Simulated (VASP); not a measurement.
# SiP8 in VASP: relaxation of the atoms with PBEsol

Aim: the relaxation of the atoms of SiP8 with PBEsol.

Everything below comes from runs of VASP 6.6.1. Logs are shortened: lines on timing, memory, paths and dates and some standing lists are left out, and cuts for length are marked.

## (1) The cell of the first run

The cell holds a slab with vacuum, 9 atoms: a = 3.317 Å, b = 5.406 Å, c = 26.783 Å, α = 90.00°, β = 90.00°, γ = 107.87°.

## (2) Relaxation of the atoms, PBEsol

File INCAR:

```
ALGO = Normal ; DIPOL = 0.5 0.5 0.472
EDIFF = 1E-7 ; EDIFFG = -0.03
ENCUT = 450 ; GGA = PS
GGA_COMPAT = F ; IBRION = 2
IDIPOL = 3 ; ISIF = 2
ISMEAR = 0 ; KPAR = 4
LASPH = T ; LCHARG = F
LDIPOL = T ; LREAL = F
LWAVE = F ; NELM = 120
NELMDL = -8 ; NELMIN = 4
NSW = 90 ; PREC = Accurate
SIGMA = 0.1
```

File KPOINTS:

```
k-points
0
Gamma
  9 6 1
```

File POSCAR:

```
SiP8
1.0
    3.3174136595      0.0000000000      0.0000000000
   -1.6587068297      5.1453554183      0.0000000000
    0.0000000000      0.0000000000     26.7826170896
P Si
8 1
Selective dynamics
Direct
    0.8947174794      0.7894349588      0.3173700304  F F F
    0.3947174794      0.7894349588      0.3728857518  F F F
    0.6052825206      0.2105650412      0.3957263359  F F F
    0.1052825206      0.2105650412      0.4512420574  F F F
    0.8866622902      0.7727546435      0.4584545273  T T T
    0.3536702921      0.7066166989      0.5128366865  T T T
    0.5589677114      0.1168628582      0.5414357019  T T T
    0.0893743387      0.1778451265      0.5914706604  T T T
    0.4227076720      0.8445117931      0.6041654617  T T T
```

Potentials or basis: VASP PAW PBE potentials, release 64 (P, Si).

Started as:

```console
$ cat potpaw_PBE.64/P/POTCAR potpaw_PBE.64/Si/POTCAR > POTCAR
$ mpirun -np 4 vasp_std > vasp.out
```

OUTCAR:

```text
EDIFF = 1E-7
   EDIFFG = -0.03
   ENCUT = 450
   GGA = PS
   IBRION = 2
   ISIF = 2
   ISMEAR = 0
   LASPH = T
   LREAL = F
   NELM = 120
   NELMDL = -8
   NELMIN = 4
   NSW = 90
   PREC = Accurate

 ion  position               nearest neighbor table
   1  0.895  0.789  0.317-   2 2.23   2 2.23
   2  0.395  0.789  0.373-   1 2.23   1 2.23   3 2.25   5 2.83   5 2.83
   3  0.605  0.211  0.396-   4 2.23   4 2.23   2 2.25
   4  0.105  0.211  0.451-   3 2.23   3 2.23   5 2.26
   5  0.887  0.773  0.458-   6 2.23   6 2.23   4 2.26   2 2.83   2 2.83
   6  0.354  0.707  0.513-   5 2.23   5 2.23   7 2.25   9 2.55
   7  0.559  0.117  0.541-   8 2.16   8 2.16   9 2.19   6 2.25
   8  0.089  0.178  0.591-   7 2.16   7 2.16   9 2.41   9 2.41
   9  0.423  0.845  0.604-   7 2.19   8 2.41   8 2.41   6 2.55

  LATTYP: Found a base centered orthorhombic cell.
 ALAT       =     3.3174136595
 B/A-ratio  =     3.1020282343
 C/A-ratio  =     8.0733426213

  Lattice vectors:

 A1 = (   1.6587068297,  -5.1453554183,   0.0000000000)
 A2 = (   1.6587068298,   5.1453554183,   0.0000000000)
 A3 = (   0.0000000000,   0.0000000000,  26.7826170896)

Analysis of symmetry for initial positions (statically):
=====================================================================
 Subroutine PRICEL returns:
 Original cell was already a primitive cell.

 Routine SETGRP: Setting up the symmetry group for a
 base centered orthorhombic supercell.

 Subroutine GETGRP returns: Found  1 space group operations
 (whereof  1 operations were pure point group operations)
 out of a pool of  8 trial point group operations.

The static configuration has the point symmetry C_1 .

Analysis of symmetry for dynamics (positions and initial velocities):
=====================================================================
 Subroutine PRICEL returns:
 Original cell was already a primitive cell.

 Routine SETGRP: Setting up the symmetry group for a
 base centered orthorhombic supercell.

 Subroutine GETGRP returns: Found  1 space group operations
 (whereof  1 operations were pure point group operations)
 out of a pool of  8 trial point group operations.

The dynamic configuration has the point symmetry C_1 .

Analysis of constrained symmetry for selective dynamics:
=====================================================================
 Subroutine PRICEL returns:
 Original cell was already a primitive cell.

 Routine SETGRP: Setting up the symmetry group for a
 base centered orthorhombic supercell.

 Subroutine GETGRP returns: Found  1 space group operations
 (whereof  1 operations were pure point group operations)
 out of a pool of  8 trial point group operations.

The constrained configuration has the point symmetry C_1 .

 Subroutine INISYM returns: Found  1 space group operations
 (whereof  1 operations are pure point group operations),
 and found     1 'primitive' translations

----------------------------------------------------------------------------------------

                                     Primitive cell

  volume of cell :     457.1598

  direct lattice vectors                    reciprocal lattice vectors
     3.317413660  0.000000000  0.000000000     0.301439646  0.097175017  0.000000000
    -1.658706830  5.145355418  0.000000000     0.000000000  0.194350034  0.000000000
     0.000000000  0.000000000 26.782617090     0.000000000  0.000000000  0.037337651

  length of vectors
     3.317413660  5.406106799 26.782617090     0.316715715  0.194350034  0.037337651

  position of ions in fractional coordinates (direct lattice)
     0.894717479  0.789434959  0.317370030
     0.394717479  0.789434959  0.372885752
     0.605282521  0.210565041  0.395726336
     0.105282521  0.210565041  0.451242057
     0.886662290  0.772754644  0.458454527
     0.353670292  0.706616699  0.512836687
     0.558967711  0.116862858  0.541435702
     0.089374339  0.177845127  0.591470660
     0.422707672  0.844511793  0.604165462

  ion indices of the primitive-cell ions
   primitive index   ion index
[... 37 lines left out ...]
|           WW  WW  A    A  R   R   N   NN  II  N   NN  G    G                |
|           W    W  A    A  R    R  N    N  II  N    N   GGGG   !!!           |
|                                                                             |
|     Your reciprocal lattice and k-lattice belong to different lattice       |
|     classes:                                                                |
|                                                                             |
|        The reciprocal lattice is base centered orthorhombic,                |
|        whereas your k-lattice is simple monoclinic.                         |
|                                                                             |
|     Results are often still useful ...                                      |
|                                                                             |
 -----------------------------------------------------------------------------

 WARNING: IBZKPT: internal override: KBLOWUP is changed to .FALSE.
      ... skipping the blow-up phase ...

 Subroutine IBZKPT returns following result:
 ===========================================

 Found     28 irreducible k-points:

 Following reciprocal coordinates:
            Coordinates               Weight
  0.000000  0.000000  0.000000      1.000000
  0.111111  0.000000  0.000000      2.000000
  0.222222  0.000000  0.000000      2.000000
  0.333333 -0.000000  0.000000      2.000000
  0.444444  0.000000  0.000000      2.000000
  0.000000  0.166667  0.000000      2.000000
[... 16 lines left out ...]
 -0.111111  0.333333  0.000000      2.000000
  0.000000  0.500000  0.000000      1.000000
 [... further k-points ...]
   k-points           NKPTS =     28   k-points in BZ     NKDIM =     28   number of bands    NBANDS=     27
   number of dos      NEDOS =    301   number of ions     NIONS =      9
   total plane-waves  NPLWV = 184320
   dimension x,y,z NGX =    24 NGY =   40 NGZ =  192
   dimension x,y,z NGXF=    48 NGYF=   80 NGZF=  384
   ions per type =               8   1
   NGX,Y,Z   is equivalent  to a cutoff of  12.03, 12.30, 11.92 a.u.
   NGXF,Y,Z  is equivalent  to a cutoff of  24.05, 24.60, 23.84 a.u.
 SYSTEM =  unknown system
   PREC   = accura    normal or accurate (medium, high low for compatibility)
   ISTART =      0    job   : 0-new  1-cont  2-samecut
   ICHARG =      2    charge: 1-file 2-atom 10-const
   ISPIN  =      1    spin polarized calculation?
   LNONCOLLINEAR =      F non collinear calculations
   LSORBIT =      F    spin-orbit coupling
   LASPH  =      T    aspherical Exc in radial PAW
   ENCUT  =  450.0 eV  33.07 Ry    5.75 a.u.   5.74  9.35 46.33*2*pi/ulx,y,z
   NELM   =    120;   NELMIN=  4; NELMDL= -8     # of ELM steps
   EDIFF  = 0.1E-06   stopping-criterion for ELM
   LREAL  =      F    real-space projection
   EDIFFG = -.3E-01   stopping-criterion for IOM
   NSW    =     90    number of steps for IOM
   IBRION =      2    ionic relax: 0-MD 1-quasi-New 2-CG
   NFREE  =      1    steps in history (QN), initial steepest desc. (CG)
   ISIF   =      2    stress and relaxation
   ISYM   =      2    0-nonsym 1-usesym 2-fastsym
   POTIM  = 0.5000    time-step for ionic-motion
   TEBEG  =    0.0;   TEEND  =   0.0 temperature during run
   PSTRESS=    0.0 pullay stress
   NELECT =      44.0000    total number of electrons
   NUPDOWN=      -1.0000    fix difference up-down
   EMIN   =  10.00;   EMAX   =-10.00  energy-range for DOS
   EFERMI =   0.00;   METHOD = LEGACY
   ISMEAR =     0;   SIGMA  =   0.10  broadening in eV -4-tet -1-fermi 0-gaus
   EFERMI_NEDOS =   21; number of points for ismear=-14 and -15
   IALGO  =     38    algorithm
   IMIX   =      4    mixing-type and parameters
     AMIX     =   0.40;   BMIX     =  1.00
     AMIX_MAG =   1.60;   BMIX_MAG =  1.00
  volume/ion in A,a.u.               =      50.80       342.79
  Fermi-wavevector in a.u.,A,eV,Ry     =   0.750245  1.417757  7.658276  0.562867
  Thomas-Fermi vector in A             =   1.846951
   LORBIT       =      0    0 simple, 1 ext, 2 COOP (PROOUT), +10 PAW based schemes
   GGA     = PS    functional components
   LHFCALC =     F    Hartree Fock is set to
   AEXX    =    0.0000 exact exchange contribution
   IVDW    =     0    specifies the selected vdW correction
   LEPSILON=     F    determine dielectric tensor
   LRPA    =     F    only Hartree local field effects (RPA)
 conjugate gradient relaxation of ions
 non-spin polarized calculation
 Gauss-broadening in eV      SIGMA  =   0.10
  energy-cutoff  :      450.00
  volume of cell :      457.16
 maximum number of plane-waves:      9953
   NGX = 11   NGY = 19   NGZ = 93

--------------------------------------- Ionic step        1  -------------------------------------------

 number of electron      44.0000006 magnetization

 Free energy of the ion-electron system (eV)
  ---------------------------------------------------
  ext. energy  EPLUGINS =         0.00000000
  ---------------------------------------------------
  free energy    TOTEN  =       -48.21289221 eV

  energy without entropy =      -48.19033793  energy(sigma->0) =      -48.20161507

------------------------ aborting loop because EDIFF is reached ----------------------------------------

  FORCE on cell =-STRESS in cart. coord.  units (eV):
  Direction    XX          YY          ZZ          XY          YZ          ZX
  --------------------------------------------------------------------------------------
  -------------------------------------------------------------------------------------
  Total        0.1757064      4.0981141      5.3775171     -0.0408828     -2.8668661     -0.0222976
  in kB        0.6157865     14.3623864     18.8462245     -0.1432792    -10.0473138     -0.0781449
  external PRESSURE =      11.2747991 kB  Pullay stress =       0.0000000 kB
[... 24 lines left out ...]
  FREE ENERGIE OF THE ION-ELECTRON SYSTEM (eV)
  ---------------------------------------------------
  free  energy   TOTEN  =       -48.2128922059 eV

  energy  without entropy=      -48.1903379346  energy(sigma->0) =      -48.20161507

 dipolmoment           0.000000      0.000000      0.012722 electrons x Angstroem

--------------------------------------- Ionic step        2  -------------------------------------------

 number of electron      44.0000003 magnetization

------------------------ aborting loop because EDIFF is reached ----------------------------------------
[... 75 lines left out ...]
  FREE ENERGIE OF THE ION-ELECTRON SYSTEM (eV)
  ---------------------------------------------------
  free  energy   TOTEN  =       -48.7781419357 eV

  energy  without entropy=      -48.7613568192  energy(sigma->0) =      -48.76974938

[... ionic steps 4 to 67 ...]

--------------------------------------- Ionic step       68  -------------------------------------------

 number of electron      44.0000003 magnetization

------------------------ aborting loop because EDIFF is reached ----------------------------------------
[... 81 lines left out ...]
--------------------------------------- Ionic step       70  -------------------------------------------

 number of electron      44.0000003 magnetization

 dipolmoment           0.000000      0.000000     -0.065042 electrons x Angstroem

 Free energy of the ion-electron system (eV)
  ---------------------------------------------------
  ext. energy  EPLUGINS =         0.00000000
  ---------------------------------------------------
  free energy    TOTEN  =       -49.62621644 eV

  energy without entropy =      -49.61326890  energy(sigma->0) =      -49.61974267

 E-fermi :  -0.8478     XC(G=0):  -4.1687

 val. band max:       -0.8517734270   @ k =  -0.3333   0.3333   0.0000
 cond. band min:      -0.7468199013   @ k =  -0.3333   0.1667   0.0000
 fundamental gap:      0.1049535258
 Fermi energy:        -0.8478312792

 k-point     1 :       0.0000    0.0000    0.0000
  band No.  band energies     occupation
      1     -16.5203      2.00000
      2     -15.3054      2.00000
      3     -14.1151      2.00000
      4     -13.3003      2.00000
      5     -10.1576      2.00000
      6     -10.0281      2.00000
[... 709 lines left out ...]
     26       0.8384      0.00000
     27       1.2753      0.00000

 [... further k-points ...]

------------------------ aborting loop because EDIFF is reached ----------------------------------------

 vacuum level on the upper side and lower side of the slab       (xc-potential included)        -0.357         0.318

  FORCE on cell =-STRESS in cart. coord.  units (eV):
  Direction    XX          YY          ZZ          XY          YZ          ZX
  --------------------------------------------------------------------------------------
  -------------------------------------------------------------------------------------
  Total       -4.9619545      2.0020574     -1.9988908     -0.0284700     -0.1976530     -0.0125187
  in kB      -17.3898303      7.0164768     -7.0053788     -0.0997768     -0.6927012     -0.0438735
  external PRESSURE =      -5.7929107 kB  Pullay stress =       0.0000000 kB
[... 24 lines left out ...]
  FREE ENERGIE OF THE ION-ELECTRON SYSTEM (eV)
  ---------------------------------------------------
  free  energy   TOTEN  =       -49.6262164411 eV

  energy  without entropy=      -49.6132688989  energy(sigma->0) =      -49.61974267

 reached required accuracy - stopping structural energy minimisation

 vacuum level on the upper side and lower side of the slab         3.817         4.506
```

Run time: 53 min. Hardware: 4 MPI ranks of Intel Xeon 6975P-C (Granite Rapids), shared host; peak memory 0.61 GiB.

Results:

| Quantity | Value |
| --- | --- |
| Free energy | -49.6262 eV |
| Energy gained by relaxing | 157.0 meV/atom |
| Ionic steps | 70 |
| Band gap on the k mesh | zero (band 22 reaches -0.50 eV, above the bottom of band 23 at -1.15 eV) |

Step by step:
| step | energy change (eV) | largest force on free atoms (eV/Å) | pressure (GPa) |
| --- | --- | --- | --- |
| 1 | 0.0000 | 3.6837 | 1.13 |
| 3 | -0.5652 | 0.7875 | -0.77 |
| 5 | -0.6174 | 0.5124 | -0.72 |
| 7 | -0.7012 | 0.3582 | -0.78 |
| 9 | -0.7369 | 0.2717 | -0.68 |
| 11 | -0.7565 | 0.1686 | -0.68 |
| 13 | -0.7668 | 0.0607 | -0.75 |
| 15 | -0.7686 | 0.0813 | -0.79 |
| 17 | -0.7711 | 0.2817 | -0.80 |
| 19 | -0.7743 | 0.3141 | -0.80 |
| 21 | -0.7904 | 0.4551 | -0.79 |
| 23 | -0.7954 | 0.6230 | -0.79 |
| 25 | -0.7968 | 0.7550 | -0.79 |
| 27 | -0.7969 | 1.0163 | -0.81 |
| 29 | -0.8016 | 0.8671 | -0.80 |
| 31 | -0.8268 | 0.7703 | -0.86 |
| 33 | -0.9014 | 0.8855 | -1.04 |
| 35 | -0.9159 | 1.0935 | -1.11 |
| 37 | -1.0268 | 0.8271 | -1.09 |
| 39 | -1.0721 | 0.8129 | -1.00 |
| 41 | -1.1040 | 1.5524 | -0.65 |
| 43 | -1.1972 | 0.9055 | -0.77 |
| 45 | -1.2184 | 1.2155 | -0.23 |
| 47 | -1.3119 | 0.5407 | -0.50 |
| 49 | -1.3655 | 0.3762 | -0.55 |
| 51 | -1.3910 | 0.2396 | -0.75 |
| 53 | -1.4053 | 0.1441 | -0.69 |
| 55 | -1.4089 | 0.1129 | -0.63 |
| 57 | -1.4101 | 0.0751 | -0.64 |
| 59 | -1.4114 | 0.0466 | -0.64 |
| 61 | -1.4118 | 0.0418 | -0.64 |
| 63 | -1.4121 | 0.0441 | -0.62 |
| 65 | -1.4126 | 0.0723 | -0.59 |
| 67 | -1.4130 | 0.0775 | -0.56 |
| 69 | -1.4132 | 0.0357 | -0.57 |
| 70 | -1.4133 | 0.0255 | -0.58 |

Final structure:
```
P Si
1.0
     3.31741    0.00000    0.00000
    -1.65871    5.14536    0.00000
     0.00000    0.00000   26.78262
P Si
8 1
Cartesian
  1.6587 4.0619 8.5000
  0.0000 4.0619 9.9869
  1.6587 1.0834 10.5986
  0.0000 1.0834 12.0854
  1.6555 4.0149 12.5951
  -0.0010 4.1659 14.0775
  1.6543 1.2275 14.5540
  -0.0047 1.1073 16.0397
  0.0096 3.4259 16.2918
```

Levels at points of the mesh, in eV from the Fermi level:
```
           k point  band 19  band 20  band 21  band 22  band 23  band 24  band 25  band 26
(0.00, 0.00, 0.00)    -1.52    -1.49    -0.26     0.25     1.24     1.37     1.56     2.09
(0.00, 0.50, 0.00)    -1.60    -0.73    -0.39     0.23     0.69     1.32     1.53     1.69
```

Caveat: the PAW data sets were made with another functional, which shifts forces and pressure a little.
